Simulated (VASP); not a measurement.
# K2CuAuCl6 (Fm-3m) in VASP: a series of runs

One crystal, K2CuAuCl6, is run at these levels: r2SCAN; tasks: single point.

Everything below comes from runs of VASP 6.6.1. Logs are shortened: lines on timing, memory, paths and dates and some standing lists are left out, and cuts for length are marked.

### Step 1. The crystal as given

Symmetry: Fm-3m, No. 225, cubic system. Conventional cell: a = 9.978 Å, b = 9.978 Å, c = 9.978 Å, α = 90.00°, β = 90.00°, γ = 90.00°. Around K (site symmetry -43m) lie 12 Cl at 3.53 Å. Around Cu (site symmetry m-3m) lie 6 Cl at 2.42 Å. Au (site symmetry m-3m) is surrounded by 6 Cl at 2.57 Å. Cl (site symmetry 4mm) has 1 Cu at 2.42 Å and 1 Au at 2.57 Å as nearest neighbours.

The cell comes from a database or a generator and needn't be the stable form of this composition.

### Step 2. Single point, r2SCAN

File POSCAR:

```
K2CuAuCl6
1.0
    0.0000000000      4.9888540000      4.9888540000
    4.9888540000      0.0000000000      4.9888540000
    4.9888540000      4.9888540000      0.0000000000
K Cu Au Cl
2 1 1 6
Direct
    0.7500000000      0.7500000000      0.7500000000
    0.2500000000      0.2500000000      0.2500000000
    0.5000000000      0.5000000000      0.5000000000
    0.0000000000      0.0000000000      0.0000000000
    0.7428190000      0.2571810000      0.2571810000
    0.2571810000      0.2571810000      0.7428190000
    0.2571810000      0.7428190000      0.7428190000
    0.2571810000      0.7428190000      0.2571810000
    0.7428190000      0.2571810000      0.7428190000
    0.7428190000      0.7428190000      0.2571810000
```

File INCAR.step1:

```
PREC = Accurate
ENCUT = 520
ISMEAR = 1
SIGMA = 0.15
LREAL = F
LASPH = T
NELM = 100
NBANDS = 52
GGA = PE
ALGO = Normal
EDIFF = 1E-4
LWAVE = T
LCHARG = F
```

File INCAR.step2:

```
PREC = Accurate
ENCUT = 520
EDIFF = 1E-6
ISMEAR = 1
SIGMA = 0.15
LREAL = F
LASPH = T
NELM = 100
ALGO = Normal
ISIF = 2
LWAVE = F
LCHARG = F
METAGGA = R2SCAN
LMIXTAU = T
NBANDS = 52
ISTART = 1
```

File KPOINTS:

```
Automatic mesh
0
Gamma
  4 4 4
```

Potentials or basis: VASP PAW PBE potentials, release 64 (K_sv, Cu, Au, Cl).

On the command line:

```bash
> cat potpaw_PBE.64/K_sv/POTCAR potpaw_PBE.64/Cu/POTCAR potpaw_PBE.64/Au/POTCAR potpaw_PBE.64/Cl/POTCAR > POTCAR
> cp INCAR.step1 INCAR
> mpirun -np 1 vasp_std > vasp.out
> cp INCAR.step2 INCAR
> mpirun -np 1 vasp_std > vasp.out
```

OUTCAR:

```text
PREC = Accurate
   ENCUT = 520
   EDIFF = 1E-6
   ISMEAR = 1
   LREAL = F
   LASPH = T
   NELM = 100
   ISIF = 2
   METAGGA = R2SCAN
   ISTART = 1

 ion  position               nearest neighbor table
   1  0.750  0.750  0.750-
   2  0.250  0.250  0.250-
   3  0.500  0.500  0.500-   5 2.42   6 2.42   7 2.42   8 2.42   9 2.42  10 2.42
   4  0.000  0.000  0.000-   5 2.57   6 2.57   7 2.57   8 2.57   9 2.57  10 2.57
   5  0.743  0.257  0.257-   3 2.42   4 2.57
   6  0.257  0.257  0.743-   3 2.42   4 2.57
   7  0.257  0.743  0.743-   3 2.42   4 2.57
   8  0.257  0.743  0.257-   3 2.42   4 2.57
   9  0.743  0.257  0.743-   3 2.42   4 2.57
  10  0.743  0.743  0.257-   3 2.42   4 2.57

  LATTYP: Found a face centered cubic cell.
 ALAT       =     9.9777080000

  Lattice vectors:

 A1 = (   0.0000000000,   4.9888540000,   4.9888540000)
 A2 = (   4.9888540000,   0.0000000000,   4.9888540000)
 A3 = (   4.9888540000,   4.9888540000,   0.0000000000)

Analysis of symmetry for initial positions (statically):
=====================================================================
 Subroutine PRICEL returns:
 Original cell was already a primitive cell.

 Routine SETGRP: Setting up the symmetry group for a
 face centered cubic supercell.

 Subroutine GETGRP returns: Found 48 space group operations
 (whereof 48 operations were pure point group operations)
 out of a pool of 48 trial point group operations.

The static configuration has the point symmetry O_h .

Analysis of symmetry for dynamics (positions and initial velocities):
=====================================================================
 Subroutine PRICEL returns:
 Original cell was already a primitive cell.

 Routine SETGRP: Setting up the symmetry group for a
 face centered cubic supercell.

 Subroutine GETGRP returns: Found 48 space group operations
 (whereof 48 operations were pure point group operations)
 out of a pool of 48 trial point group operations.

The dynamic configuration has the point symmetry O_h .

 Subroutine INISYM returns: Found 48 space group operations
 (whereof 48 operations are pure point group operations),
 and found     1 'primitive' translations

----------------------------------------------------------------------------------------

                                     Primitive cell

  volume of cell :     248.3318

  direct lattice vectors                    reciprocal lattice vectors
     0.000000000  4.988854000  4.988854000    -0.100223418  0.100223418  0.100223418
     4.988854000  0.000000000  4.988854000     0.100223418 -0.100223418  0.100223418
     4.988854000  4.988854000  0.000000000     0.100223418  0.100223418 -0.100223418

  length of vectors
     7.055304987  7.055304987  7.055304987     0.173592052  0.173592052  0.173592052

  position of ions in fractional coordinates (direct lattice)
     0.750000000  0.750000000  0.750000000
     0.250000000  0.250000000  0.250000000
     0.500000000  0.500000000  0.500000000
     0.000000000  0.000000000  0.000000000
     0.742819000  0.257181000  0.257181000
     0.257181000  0.257181000  0.742819000
     0.257181000  0.742819000  0.742819000
     0.257181000  0.742819000  0.257181000
     0.742819000  0.257181000  0.742819000
     0.742819000  0.742819000  0.257181000

  ion indices of the primitive-cell ions
   primitive index   ion index
                 1           1
                 2           2
                 3           3
                 4           4
                 5           5
                 6           6
                 7           7
                 8           8
                 9           9
                10          10

----------------------------------------------------------------------------------------

 KPOINTS: Automatic mesh

Automatic generation of k-mesh.
 Grid dimensions read from file:
 generate k-points for:    4    4    4

 Generating k-lattice:

  Cartesian coordinates                     Fractional coordinates (reciprocal lattice)
    -0.025055855  0.025055855  0.025055855     0.250000000  0.000000000  0.000000000
     0.025055855 -0.025055855  0.025055855     0.000000000  0.250000000  0.000000000
     0.025055855  0.025055855 -0.025055855     0.000000000  0.000000000  0.250000000

  Length of vectors
     0.043398013  0.043398013  0.043398013

  Shift w.r.t. Gamma in fractional coordinates (k-lattice)
     0.000000000  0.000000000  0.000000000

 Subroutine IBZKPT returns following result:
 ===========================================

 Found      8 irreducible k-points:

 Following reciprocal coordinates:
            Coordinates               Weight
  0.000000  0.000000  0.000000      1.000000
  0.250000  0.000000  0.000000      8.000000
  0.500000  0.000000  0.000000      4.000000
  0.250000  0.250000  0.000000      6.000000
  0.500000  0.250000  0.000000     24.000000
 -0.250000  0.250000  0.000000     12.000000
  0.500000  0.500000  0.000000      3.000000
 -0.250000  0.500000  0.250000      6.000000
   k-points           NKPTS =      8   k-points in BZ     NKDIM =      8   number of bands    NBANDS=     52
   number of dos      NEDOS =    301   number of ions     NIONS =     10
   total plane-waves  NPLWV = 157464
   dimension x,y,z NGX =    54 NGY =   54 NGZ =   54
   dimension x,y,z NGXF=   108 NGYF=  108 NGZF=  108
   ions per type =               2   1   1   6
   NGX,Y,Z   is equivalent  to a cutoff of  12.72, 12.72, 12.72 a.u.
   NGXF,Y,Z  is equivalent  to a cutoff of  25.45, 25.45, 25.45 a.u.
 SYSTEM =  unknown system
   PREC   = accura    normal or accurate (medium, high low for compatibility)
   ISTART =      1    job   : 0-new  1-cont  2-samecut
   ICHARG =      0    charge: 1-file 2-atom 10-const
   ISPIN  =      1    spin polarized calculation?
   LNONCOLLINEAR =      F non collinear calculations
   LSORBIT =      F    spin-orbit coupling
   LASPH  =      T    aspherical Exc in radial PAW
   ENCUT  =  520.0 eV  38.22 Ry    6.18 a.u.  13.12 13.12 13.12*2*pi/ulx,y,z
   NELM   =    100;   NELMIN=  2; NELMDL=  0     # of ELM steps
   EDIFF  = 0.1E-05   stopping-criterion for ELM
   LREAL  =      F    real-space projection
   EDIFFG = 0.1E-04   stopping-criterion for IOM
   NSW    =      0    number of steps for IOM
   IBRION =     -1    ionic relax: 0-MD 1-quasi-New 2-CG
   NFREE  =      0    steps in history (QN), initial steepest desc. (CG)
   ISIF   =      2    stress and relaxation
   ISYM   =      2    0-nonsym 1-usesym 2-fastsym
   POTIM  = 0.5000    time-step for ionic-motion
   TEBEG  =    0.0;   TEEND  =   0.0 temperature during run
   PSTRESS=    0.0 pullay stress
   NELECT =      82.0000    total number of electrons
   NUPDOWN=      -1.0000    fix difference up-down
   EMIN   =  10.00;   EMAX   =-10.00  energy-range for DOS
   EFERMI =   0.00;   METHOD = LEGACY
   ISMEAR =     1;   SIGMA  =   0.15  broadening in eV -4-tet -1-fermi 0-gaus
   EFERMI_NEDOS =   21; number of points for ismear=-14 and -15
   IALGO  =     38    algorithm
   IMIX   =      4    mixing-type and parameters
     AMIX     =   0.40;   BMIX     =  1.00
     AMIX_MAG =   1.60;   BMIX_MAG =  1.00
  volume/ion in A,a.u.               =      24.83       167.58
  Fermi-wavevector in a.u.,A,eV,Ry     =   1.131537  2.138294 17.420564  1.280375
  Thomas-Fermi vector in A             =   2.268236
   LORBIT       =      0    0 simple, 1 ext, 2 COOP (PROOUT), +10 PAW based schemes
   METAGGA = R2SCAN    functional components
   LHFCALC =     F    Hartree Fock is set to
   AEXX    =    0.0000 exact exchange contribution
   IVDW    =     0    specifies the selected vdW correction
   LEPSILON=     F    determine dielectric tensor
   LRPA    =     F    only Hartree local field effects (RPA)
 non-spin polarized calculation
 Methfessel and Paxton  Order N= 1 SIGMA  =   0.15
  energy-cutoff  :      520.00
  volume of cell :      248.33
 maximum number of plane-waves:      6735
 NGX is ok and might be reduce to    54
   NGX = 27   NGY = 27   NGZ = 27

 number of electron      81.9999983 magnetization

 Free energy of the ion-electron system (eV)
  ---------------------------------------------------
  ext. energy  EPLUGINS =         0.00000000
  ---------------------------------------------------
  free energy    TOTEN  =      -121.92630538 eV

  energy without entropy =     -121.92357143  energy(sigma->0) =     -121.92539407

 E-fermi :   1.3238     XC(G=0):  -9.1329

 val. band max:        1.2913512127   @ k =  -0.2500   0.5000   0.2500
 cond. band min:       1.4156331538   @ k =  -0.2500   0.2500   0.0000
 fundamental gap:      0.1242819411
 Fermi energy:         1.3237824985

 k-point     1 :       0.0000    0.0000    0.0000
  band No.  band energies     occupation
      1     -29.0322      2.00000
      2     -29.0303      2.00000
      3     -14.4872      2.00000
      4     -13.7990      2.00000
      5     -13.7990      2.00000
      6     -13.7990      2.00000
[... 44 lines left out ...]
     51       9.0817      0.00000
     52       9.0817      0.00000

 k-point     2 :       0.2500    0.0000    0.0000
  band No.  band energies     occupation
      1     -29.0319      2.00000
      2     -29.0306      2.00000
      3     -14.4069      2.00000
      4     -13.9212      2.00000
      5     -13.7921      2.00000
      6     -13.7921      2.00000
[... 44 lines left out ...]
     51       9.1612      0.00000
     52       9.3391      0.00000

 k-point     3 :       0.5000    0.0000    0.0000
  band No.  band energies     occupation
      1     -29.0312      2.00000
      2     -29.0312      2.00000
      3     -14.2283      2.00000
      4     -14.1400      2.00000
      5     -13.7834      2.00000
      6     -13.7834      2.00000
[... 44 lines left out ...]
     51       9.4425      0.00000
     52       9.6102      0.00000

 k-point     4 :       0.2500    0.2500    0.0000
  band No.  band energies     occupation
      1     -29.0318      2.00000
      2     -29.0306      2.00000
      3     -14.3913      2.00000
      4     -13.8805      2.00000
      5     -13.8153      2.00000
      6     -13.8153      2.00000
[... 44 lines left out ...]
     51       9.2815      0.00000
     52       9.3094      0.00000

 k-point     5 :       0.5000    0.2500    0.0000
  band No.  band energies     occupation
      1     -29.0314      2.00000
      2     -29.0310      2.00000
      3     -14.2609      2.00000
      4     -14.0473      2.00000
      5     -13.8103      2.00000
      6     -13.8042      2.00000
[... 44 lines left out ...]
     51       9.4676      0.00000
     52       9.6507      0.00000

 k-point     6 :      -0.2500    0.2500    0.0000
  band No.  band energies     occupation
      1     -29.0315      2.00000
      2     -29.0309      2.00000
      3     -14.2939      2.00000
      4     -14.0350      2.00000
      5     -13.8206      2.00000
      6     -13.7842      2.00000
[... 44 lines left out ...]
     51       9.3638      0.00000
     52       9.6901      0.00000

 k-point     7 :       0.5000    0.5000    0.0000
  band No.  band energies     occupation
      1     -29.0315      2.00000
      2     -29.0309      2.00000
      3     -14.2784      2.00000
      4     -13.9113      2.00000
      5     -13.8313      2.00000
      6     -13.8313      2.00000
[... 44 lines left out ...]
     51       9.5836      0.00000
     52       9.7584      0.00000

 k-point     8 :      -0.2500    0.5000    0.2500
  band No.  band energies     occupation
      1     -29.0312      2.00000
      2     -29.0312      2.00000
      3     -14.2125      2.00000
      4     -14.0730      2.00000
      5     -13.8259      2.00000
      6     -13.8259      2.00000
[... 44 lines left out ...]
     51       9.8055      0.00000
     52       9.8073      0.00000

------------------------ aborting loop because EDIFF is reached ----------------------------------------

  FORCE on cell =-STRESS in cart. coord.  units (eV):
  Direction    XX          YY          ZZ          XY          YZ          ZX
  --------------------------------------------------------------------------------------
  -------------------------------------------------------------------------------------
  Total       -2.3052719     -2.3052719     -2.3052719      0.0000000      0.0000000      0.0000000
  in kB      -14.8730611    -14.8730611    -14.8730611      0.0000000      0.0000000      0.0000000
  external PRESSURE =     -14.8730611 kB  Pullay stress =       0.0000000 kB

 VOLUME and BASIS-vectors are now :
 -----------------------------------------------------------------------------
  energy-cutoff  :      520.00
  volume of cell :      248.33
      direct lattice vectors                 reciprocal lattice vectors
     0.000000000  4.988854000  4.988854000    -0.100223418  0.100223418  0.100223418
     4.988854000  0.000000000  4.988854000     0.100223418 -0.100223418  0.100223418
     4.988854000  4.988854000  0.000000000     0.100223418  0.100223418 -0.100223418

 POSITION                                       TOTAL-FORCE (eV/Angst)
 -----------------------------------------------------------------------------------
      7.48328      7.48328      7.48328        -0.000000     -0.000000     -0.000000
      2.49443      2.49443      2.49443        -0.000000      0.000000     -0.000000
      4.98885      4.98885      4.98885         0.000000      0.000000     -0.000000
      0.00000      0.00000      0.00000         0.000000      0.000000     -0.000000
      2.56608      4.98885      4.98885        -0.028950      0.000000     -0.000000
      4.98885      4.98885      2.56608         0.000000      0.000000     -0.028950
      7.41163      4.98885      4.98885         0.028950      0.000000     -0.000000
      4.98885      2.56608      4.98885         0.000000     -0.028950     -0.000000
      4.98885      7.41163      4.98885         0.000000      0.028950     -0.000000
      4.98885      4.98885      7.41163         0.000000      0.000000      0.028950
 -----------------------------------------------------------------------------------
    total drift:                                0.000000      0.000000      0.000000

  FREE ENERGIE OF THE ION-ELECTRON SYSTEM (eV)
  ---------------------------------------------------
  free  energy   TOTEN  =      -121.9263053843 eV

  energy  without entropy=     -121.9235714268  energy(sigma->0) =     -121.92539407
```

It took 7.3 min on 1 thread of AMD EPYC 9R45 (Zen 5), shared host; peak memory 0.47 GiB.

What came out:

```
Free energy            : -121.9263 eV
Pressure               : -1.5 GPa
Largest force          : 0.029 eV/Å
Band gap on the k mesh : none (metal or under the smearing width)
```

Forces on the atoms (eV/Å):
```
K    0.000  0.000  0.000
K    0.000  0.000  0.000
Cu   0.000  0.000  0.000
Au   0.000  0.000  0.000
Cl  -0.029  0.000  0.000
Cl   0.000  0.000 -0.029
Cl   0.029  0.000  0.000
Cl   0.000 -0.029  0.000
Cl   0.000  0.029  0.000
Cl   0.000  0.000  0.029
```

Levels at points of the mesh, in eV from the Fermi level:
| k point | band 39 | band 40 | band 41 | band 42 | band 43 | band 44 |
| --- | --- | --- | --- | --- | --- | --- |
| (0.00, 0.00, 0.00) | -1.42 | -1.42 | 0.83 | 0.83 | 1.73 | 4.81 |
| (0.50, 0.00, 0.00) | -0.70 | -0.70 | -0.45 | -0.45 | 3.66 | 5.19 |
| (0.50, 0.50, 0.00) | -1.53 | -1.44 | -1.31 | 0.83 | 4.52 | 6.77 |

Caveat: the PAW data sets were made with another functional, which shifts forces and pressure a little; the run has no spin polarisation; semilocal functionals often make such compounds metallic where correlation or magnetic order opens a gap, which also shifts bond lengths.

[end of part 1 of 2]
